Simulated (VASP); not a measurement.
# LiRh (P-6m2) in VASP: further runs

Runs on LiRh. Level: PBEsol. Tasks: single point.

All numbers are computed with VASP 6.6.1; they aren't measurements. Logs are shortened: lines on timing, memory, paths and dates and some standing lists are left out, and cuts for length are marked.

### Step 1. The cell of the first run

The structure is hexagonal, space group P-6m2 (No. 187). The conventional cell has a = 2.521 Å, b = 2.521 Å, c = 4.430 Å, α = 90.00°, β = 90.00°, γ = 120.00°. Li (site symmetry -6m2) has 6 Li at 2.52 Å and 6 Rh at 2.65 Å within 3.3 Å. Within 3.3 Å of Rh (site symmetry -6m2) lie 6 Rh at 2.52 Å and 6 Li at 2.65 Å.

### Step 2. Single point, PBEsol (biaxial strain in the a-b plane: -4.0 %)

INCAR reads:

```
PREC     = Accurate       # precision mode
ENCUT    = 520            # plane-wave cutoff, eV
EDIFF    = 1E-6           # SCF threshold, eV
ISMEAR   = 0              # smearing method
SIGMA    = 0.1            # smearing width, eV
LREAL    = F              # projectors in reciprocal space
LASPH    = T              # aspherical terms in the spheres
NELM     = 80             # most SCF steps
ALGO     = Normal         # electronic algorithm
ISIF     = 2              # what is computed and relaxed
LWAVE    = F              # write WAVECAR
LCHARG   = F              # write CHGCAR
GGA      = PS             # functional
NBANDS   = 16             # bands
```

KPOINTS reads:

```
Automatic mesh
0
Gamma
  18 18 10
```

POSCAR reads:

```
LiRh
1.0
    2.5206311520      0.0000000000      0.0000000000
   -1.2603155760      2.1829306112      0.0000000000
    0.0000000000      0.0000000000      4.4298199141
Li Rh
1 1
Direct
    0.0000000000      0.0000000000      0.5000000000
    0.6666666667      0.3333333333      0.0000000000
```

Potentials or basis: VASP PAW PBE potentials, release 64 (Li_sv, Rh_pv).

Started as:

```
$ cat potpaw_PBE.64/Li_sv/POTCAR potpaw_PBE.64/Rh_pv/POTCAR > POTCAR
$ mpirun -np 1 vasp_std > vasp.out
```

OUTCAR:

```text
PREC = Accurate
   ENCUT = 520
   EDIFF = 1E-6
   ISMEAR = 0
   LREAL = F
   LASPH = T
   NELM = 80
   ISIF = 2
   GGA = PS

 ion  position               nearest neighbor table
   1  0.000  0.000  0.500-   2 2.65   2 2.65   2 2.65   2 2.65   2 2.65   2 2.65
   2  0.667  0.333  0.000-   1 2.65   1 2.65   1 2.65   1 2.65   1 2.65   1 2.65

  LATTYP: Found a hexagonal cell.
 ALAT       =     2.5206311520
 C/A-ratio  =     1.7574248857

  Lattice vectors:

 A1 = (   2.5206311520,   0.0000000000,   0.0000000000)
 A2 = (  -1.2603155760,   2.1829306112,   0.0000000000)
 A3 = (   0.0000000000,   0.0000000000,   4.4298199141)

Analysis of symmetry for initial positions (statically):
=====================================================================
 Subroutine PRICEL returns:
 Original cell was already a primitive cell.

 Routine SETGRP: Setting up the symmetry group for a
 hexagonal supercell.

 Subroutine GETGRP returns: Found 12 space group operations
 (whereof 12 operations were pure point group operations)
 out of a pool of 24 trial point group operations.

The static configuration has the point symmetry D_3h.

Analysis of symmetry for dynamics (positions and initial velocities):
=====================================================================
 Subroutine PRICEL returns:
 Original cell was already a primitive cell.

 Routine SETGRP: Setting up the symmetry group for a
 hexagonal supercell.

 Subroutine GETGRP returns: Found 12 space group operations
 (whereof 12 operations were pure point group operations)
 out of a pool of 24 trial point group operations.

The dynamic configuration has the point symmetry D_3h.

 Subroutine INISYM returns: Found 12 space group operations
 (whereof 12 operations are pure point group operations),
 and found     1 'primitive' translations

----------------------------------------------------------------------------------------

                                     Primitive cell

  volume of cell :      24.3745

  direct lattice vectors                    reciprocal lattice vectors
     2.520631152  0.000000000  0.000000000     0.396726034  0.229049882  0.000000000
    -1.260315576  2.182930611  0.000000000     0.000000000  0.458099765  0.000000000
     0.000000000  0.000000000  4.429819914     0.000000000  0.000000000  0.225742811

  length of vectors
[... 81 lines left out ...]
   NELM   =     80;   NELMIN=  2; NELMDL= -5     # of ELM steps
   EDIFF  = 0.1E-05   stopping-criterion for ELM
   LREAL  =      F    real-space projection
   EDIFFG = 0.1E-04   stopping-criterion for IOM
   NSW    =      0    number of steps for IOM
   IBRION =     -1    ionic relax: 0-MD 1-quasi-New 2-CG
   NFREE  =      0    steps in history (QN), initial steepest desc. (CG)
   ISIF   =      2    stress and relaxation
   ISYM   =      2    0-nonsym 1-usesym 2-fastsym
   POTIM  = 0.5000    time-step for ionic-motion
   TEBEG  =    0.0;   TEEND  =   0.0 temperature during run
   PSTRESS=    0.0 pullay stress
   NELECT =      18.0000    total number of electrons
   NUPDOWN=      -1.0000    fix difference up-down
   EMIN   =  10.00;   EMAX   =-10.00  energy-range for DOS
   EFERMI =   0.00;   METHOD = LEGACY
   ISMEAR =     0;   SIGMA  =   0.10  broadening in eV -4-tet -1-fermi 0-gaus
   EFERMI_NEDOS =   21; number of points for ismear=-14 and -15
   IALGO  =     38    algorithm
   IMIX   =      4    mixing-type and parameters
     AMIX     =   0.40;   BMIX     =  1.00
     AMIX_MAG =   1.60;   BMIX_MAG =  1.00
  volume/ion in A,a.u.               =      12.19        82.24
  Fermi-wavevector in a.u.,A,eV,Ry     =   1.479746  2.796315 29.791981  2.189649
  Thomas-Fermi vector in A             =   2.593866
   LORBIT       =      0    0 simple, 1 ext, 2 COOP (PROOUT), +10 PAW based schemes
   GGA     = PS    functional components
   LHFCALC =     F    Hartree Fock is set to
   AEXX    =    0.0000 exact exchange contribution
   IVDW    =     0    specifies the selected vdW correction
   LEPSILON=     F    determine dielectric tensor
   LRPA    =     F    only Hartree local field effects (RPA)
 non-spin polarized calculation
 Gauss-broadening in eV      SIGMA  =   0.10
  energy-cutoff  :      520.00
  volume of cell :       24.37
 maximum number of plane-waves:       673
 NGX is ok and might be reduce to    20
   NGX =  9   NGY =  9   NGZ = 17

 number of electron      18.0000000 magnetization

 Free energy of the ion-electron system (eV)
  ---------------------------------------------------
  ext. energy  EPLUGINS =         0.00000000
  ---------------------------------------------------
  free energy    TOTEN  =       -10.24615679 eV

  energy without entropy =      -10.24105207  energy(sigma->0) =      -10.24360443

 E-fermi :   7.6956     XC(G=0): -11.7848

 val. band max:        7.6891228049   @ k =   0.1667   0.0556   0.2000
 cond. band min:       7.6981791868   @ k =   0.1667   0.0556   0.1000
 fundamental gap:      0.0090563819
 Fermi energy:         7.6956083158

 k-point     1 :       0.0000    0.0000    0.0000
  band No.  band energies     occupation
      1     -38.3515      2.00000
      2     -38.1274      2.00000
      3     -38.1274      2.00000
      4     -37.2826      2.00000
      5       1.0245      2.00000
      6       3.3084      2.00000
[... 433 lines left out ...]
      3     -38.1912      2.00000
      4     -37.1773      2.00000
      5       2.2905      2.00000
      6       3.4846      2.00000
[... 8 lines left out ...]
     15      20.8273      0.00000
     16      23.7250      0.00000

 [... further k-points ...]

------------------------ aborting loop because EDIFF is reached ----------------------------------------

  FORCE on cell =-STRESS in cart. coord.  units (eV):
  Direction    XX          YY          ZZ          XY          YZ          ZX
  --------------------------------------------------------------------------------------
  -------------------------------------------------------------------------------------
  Total        3.3361146      3.3361146     -0.4358822     -0.0000000      0.0000000     -0.0000000
  in kB      219.2886915    219.2886915    -28.6513084     -0.0000000      0.0000000     -0.0000000
  external PRESSURE =     136.6420249 kB  Pullay stress =       0.0000000 kB

 VOLUME and BASIS-vectors are now :
 -----------------------------------------------------------------------------
  energy-cutoff  :      520.00
  volume of cell :       24.37
      direct lattice vectors                 reciprocal lattice vectors
     2.520631152  0.000000000  0.000000000     0.396726034  0.229049882  0.000000000
    -1.260315576  2.182930611  0.000000000     0.000000000  0.458099765  0.000000000
     0.000000000  0.000000000  4.429819914     0.000000000  0.000000000  0.225742811

 POSITION                                       TOTAL-FORCE (eV/Angst)
 -----------------------------------------------------------------------------------
      0.00000      0.00000      2.21491        -0.000000      0.000000      0.000000
      1.26032      0.72764      0.00000         0.000000      0.000000      0.000000
 -----------------------------------------------------------------------------------
    total drift:                               -0.000000      0.000000      0.000000

  FREE ENERGIE OF THE ION-ELECTRON SYSTEM (eV)
  ---------------------------------------------------
  free  energy   TOTEN  =       -10.2461567950 eV

  energy  without entropy=      -10.2410520720  energy(sigma->0) =      -10.24360443
```

OSZICAR:

```text
N       E                     dE             d eps       ncg     rms          rms(c)
DAV:   1     0.145950782010E+03    0.14595E+03   -0.10907E+04  7104   0.127E+03
DAV:   2    -0.604231709941E+01   -0.15199E+03   -0.14688E+03  8344   0.352E+02
DAV:   3    -0.109961612924E+02   -0.49538E+01   -0.48703E+01 12000   0.546E+01
DAV:   4    -0.110819414087E+02   -0.85780E-01   -0.85712E-01  7800   0.636E+00
DAV:   5    -0.110831134203E+02   -0.11720E-02   -0.11720E-02  9408   0.606E-01    0.116E+01
DAV:   6    -0.104134530325E+02    0.66966E+00   -0.37178E+00  8448   0.236E+01    0.313E+00
DAV:   7    -0.102634200366E+02    0.15003E+00   -0.38197E-01  8224   0.620E+00    0.216E+00
DAV:   8    -0.102465136674E+02    0.16906E-01   -0.18569E-02  9432   0.122E+00    0.380E-01
DAV:   9    -0.102461177792E+02    0.39589E-03   -0.21802E-03  8376   0.404E-01    0.105E-01
DAV:  10    -0.102461560018E+02   -0.38223E-04   -0.16127E-04  8392   0.139E-01    0.780E-03
DAV:  11    -0.102461574176E+02   -0.14158E-05   -0.49442E-06  9000   0.211E-02    0.370E-03
DAV:  12    -0.102461567950E+02    0.62258E-06   -0.60467E-07  6152   0.729E-03
   1 F= -.10246157E+02 E0= -.10243604E+02  d E =-.510472E-02
```

stdout:

```text
POSCAR found type information on POSCAR LiRh
 POSCAR found :  2 types and       2 ions
 scaLAPACK will be used
 -----------------------------------------------------------------------------
|                                                                             |
|                                                                             |
|     You enforced a specific xc type in the INCAR file but a different       |
|     I HOPE YOU KNOW WHAT YOU ARE DOING!                                     |
|                                                                             |
 -----------------------------------------------------------------------------

 LDA part: xc-table for (Slater+PW92), standard interpolation
 POSCAR, INCAR and KPOINTS ok, starting setup
 FFT: planning ... GRIDC
 FFT: planning ... GRID_SOFT
 FFT: planning ... GRID
 WAVECAR not read
 entering main loop
```

Wall time 73 s (1 thread of Intel Xeon 8259CL, shared host); peak memory 0.2 GiB.

Results:

* Free energy: -10.2462 eV
* Band gap on the k mesh: zero (bands 9 and 10 overlap by 1.95 eV)

Levels at points of the mesh, in eV from the Fermi level:
```tsv
k point	band 7	band 8	band 9	band 10	band 11	band 12
(0.00, 0.00, 0.00)	-2.60	-2.60	-0.22	0.37	0.37	6.92
(0.50, 0.00, 0.00)	-2.23	-0.52	1.64	1.97	5.04	7.79
(0.00, 0.00, 0.50)	-2.60	-2.60	-2.57	0.35	0.35	11.06
(0.50, 0.00, 0.50)	-1.01	-0.58	1.47	1.97	2.54	8.71
```

Caveat: the cell differs from its parent crystal (biaxial strain in the a-b plane: -4.0 %); the cutoff is under 1.25 times the usual one of these potentials, so pressure, stress and relaxed cells hold a basis-set (Pulay) error; the PAW data sets were made with another functional, which shifts forces and pressure a little.

### Step 3. Single point, PBEsol (biaxial strain in the a-b plane: -2.0 %, then relaxed in part)

INCAR reads:

```
SYSTEM = LiRh
  PREC = Accurate
  ENCUT = 520
  EDIFF = 1E-6
  ISMEAR = 0
  SIGMA = 0.1
  LREAL = .False.
  LASPH = .True.
  NELM = 100
  ALGO = Fast
  ISIF = 2
  LWAVE = .False.
  LCHARG = .False.
  GGA = PS
  NBANDS = 16
```

KPOINTS reads:

```
Automatic mesh
0
Gamma
  18 18 10
  0 0 0
```

POSCAR reads:

```
LiRh
1.0
    2.5731443010      0.0000000000      0.0000000000
   -1.2865721505      2.2284083323      0.0000000000
    0.0000000000      0.0000000000      4.3490547004
Li Rh
1 1
Direct
    0.0000000000      0.0000000000      0.5000000000
    0.6666666667      0.3333333333      0.0000000000
```

Potentials or basis: VASP PAW PBE potentials, release 64 (Li_sv, Rh_pv).

Started as:

```
$ cat potpaw_PBE.64/Li_sv/POTCAR potpaw_PBE.64/Rh_pv/POTCAR > POTCAR
$ mpirun -np 1 vasp_std > vasp.out
```

OUTCAR:

```text
SYSTEM = LiRh
   PREC = Accurate
   ENCUT = 520
   EDIFF = 1E-6
   ISMEAR = 0
   LREAL = .False.
   LASPH = .True.
   NELM = 100
   ISIF = 2
   GGA = PS

 ion  position               nearest neighbor table
   1  0.000  0.000  0.500-   2 2.63   2 2.63   2 2.63   2 2.63   2 2.63   2 2.63
   2  0.667  0.333  0.000-   1 2.63   1 2.63   1 2.63   1 2.63   1 2.63   1 2.63

  LATTYP: Found a hexagonal cell.
 ALAT       =     2.5731443010
 C/A-ratio  =     1.6901713202

  Lattice vectors:

 A1 = (   2.5731443010,   0.0000000000,   0.0000000000)
 A2 = (  -1.2865721505,   2.2284083323,   0.0000000000)
 A3 = (   0.0000000000,   0.0000000000,   4.3490547004)

Analysis of symmetry for initial positions (statically):
=====================================================================
 Subroutine PRICEL returns:
 Original cell was already a primitive cell.

 Routine SETGRP: Setting up the symmetry group for a
 hexagonal supercell.

 Subroutine GETGRP returns: Found 12 space group operations
 (whereof 12 operations were pure point group operations)
 out of a pool of 24 trial point group operations.

The static configuration has the point symmetry D_3h.
[... 162 lines left out ...]

 E-fermi :   7.2593     XC(G=0): -11.6823

 val. band max:        7.2560040653   @ k =   0.1111   0.1111   0.0000
 cond. band min:       7.2654181348   @ k =   0.1667   0.0556   0.1000
 fundamental gap:      0.0094140695
 Fermi energy:         7.2592525360

 k-point     1 :       0.0000    0.0000    0.0000
  band No.  band energies     occupation
      1     -38.6012      2.00000
      2     -38.4787      2.00000
      3     -38.4787      2.00000
      4     -37.4456      2.00000
      5       0.8868      2.00000
      6       3.2269      2.00000
[... 433 lines left out ...]
      3     -38.4720      2.00000
      4     -37.3578      2.00000
      5       2.2760      2.00000
      6       3.4133      2.00000
[... 8 lines left out ...]
     15      20.4442      0.00000
     16      23.1519      0.00000

 [... further k-points ...]

------------------------ aborting loop because EDIFF is reached ----------------------------------------

  FORCE on cell =-STRESS in cart. coord.  units (eV):
  Direction    XX          YY          ZZ          XY          YZ          ZX
  --------------------------------------------------------------------------------------
  -------------------------------------------------------------------------------------
  Total        1.5184961      1.5184961      0.0026677      0.0000000      0.0000000     -0.0000000
  in kB       97.5597062     97.5597062      0.1713924      0.0000000      0.0000000     -0.0000000
  external PRESSURE =      65.0969349 kB  Pullay stress =       0.0000000 kB

 VOLUME and BASIS-vectors are now :
 -----------------------------------------------------------------------------
  energy-cutoff  :      520.00
  volume of cell :       24.94
      direct lattice vectors                 reciprocal lattice vectors
     2.573144301  0.000000000  0.000000000     0.388629584  0.224375395  0.000000000
    -1.286572151  2.228408332  0.000000000     0.000000000  0.448750790  0.000000000
     0.000000000  0.000000000  4.349054700     0.000000000  0.000000000  0.229935025

 POSITION                                       TOTAL-FORCE (eV/Angst)
 -----------------------------------------------------------------------------------
      0.00000      0.00000      2.17453         0.000000     -0.000000      0.000000
      1.28657      0.74280      0.00000        -0.000000      0.000000      0.000000
 -----------------------------------------------------------------------------------
    total drift:                               -0.000000      0.000000      0.000000

  FREE ENERGIE OF THE ION-ELECTRON SYSTEM (eV)
  ---------------------------------------------------
  free  energy   TOTEN  =       -10.3494914931 eV

  energy  without entropy=      -10.3439457471  energy(sigma->0) =      -10.34671862
```

It took 89 s on 1 thread of Intel Xeon 8259CL, shared host; peak memory 0.2 GiB.

Results:

* Free energy: -10.3495 eV
* Band gap on the k mesh: zero (bands 9 and 10 overlap by 1.98 eV)

Caveat: the cell differs from its parent crystal (biaxial strain in the a-b plane: -2.0 %, then relaxed in part); the cutoff is under 1.25 times the usual one of these potentials, so pressure, stress and relaxed cells hold a basis-set (Pulay) error; the PAW data sets were made with another functional, which shifts forces and pressure a little.

### Step 4. Single point, PBEsol (biaxial strain in the a-b plane: -2.0 %)

INCAR reads:

```
ALGO = Normal
EDIFF = 1E-6
ENCUT = 520
GGA = PS
ISIF = 2
ISMEAR = 0
LASPH = True
LCHARG = False
LREAL = False
LWAVE = False
NBANDS = 16
NELM = 60
PREC = Accurate
SIGMA = 0.1
```

KPOINTS reads:

```
k-points
0
Gamma
  18 18 10
```

Changes to POSCAR since step 3:

```diff
@@ -4,3 +4,3 @@
    -1.2865721505      2.2284083323      0.0000000000
-    0.0000000000      0.0000000000      4.3490547004
+    0.0000000000      0.0000000000      4.3779079620
 Li Rh
```

Started as:

```
$ cat potpaw_PBE.64/Li_sv/POTCAR potpaw_PBE.64/Rh_pv/POTCAR > POTCAR
$ mpirun -np 1 vasp_std > vasp.out
```

It took 67 s on 1 thread of Intel Xeon 8259CL, shared host; peak memory 0.21 GiB.

It converged, with:

| Property | Result |
| --- | --- |
| Free energy | -10.3491 eV |
| Band gap on the k mesh | zero (bands 9 and 10 overlap by 1.97 eV) |

Levels at points of the mesh, in eV from the Fermi level:
```
           k point  band 6  band 7  band 8  band 9  band 10  band 11  band 12  band 13
(0.00, 0.00, 0.00)   -4.04   -2.37   -2.37    0.22     0.34     0.34     7.30    17.85
(0.50, 0.00, 0.00)   -4.05   -2.12   -0.47    1.61     1.79     5.04     7.94    10.40
(0.00, 0.00, 0.50)   -2.94   -2.37   -2.37   -2.30     0.31     0.31    11.58    14.49
(0.50, 0.00, 0.50)   -4.18   -0.87   -0.54    1.65     1.79     2.47     8.72     8.93
```

Caveat: the cell differs from its parent crystal (biaxial strain in the a-b plane: -2.0 %); the cutoff is under 1.25 times the usual one of these potentials, so pressure, stress and relaxed cells hold a basis-set (Pulay) error; the PAW data sets were made with another functional, which shifts forces and pressure a little.

(Part 1 of 2 ends here.)
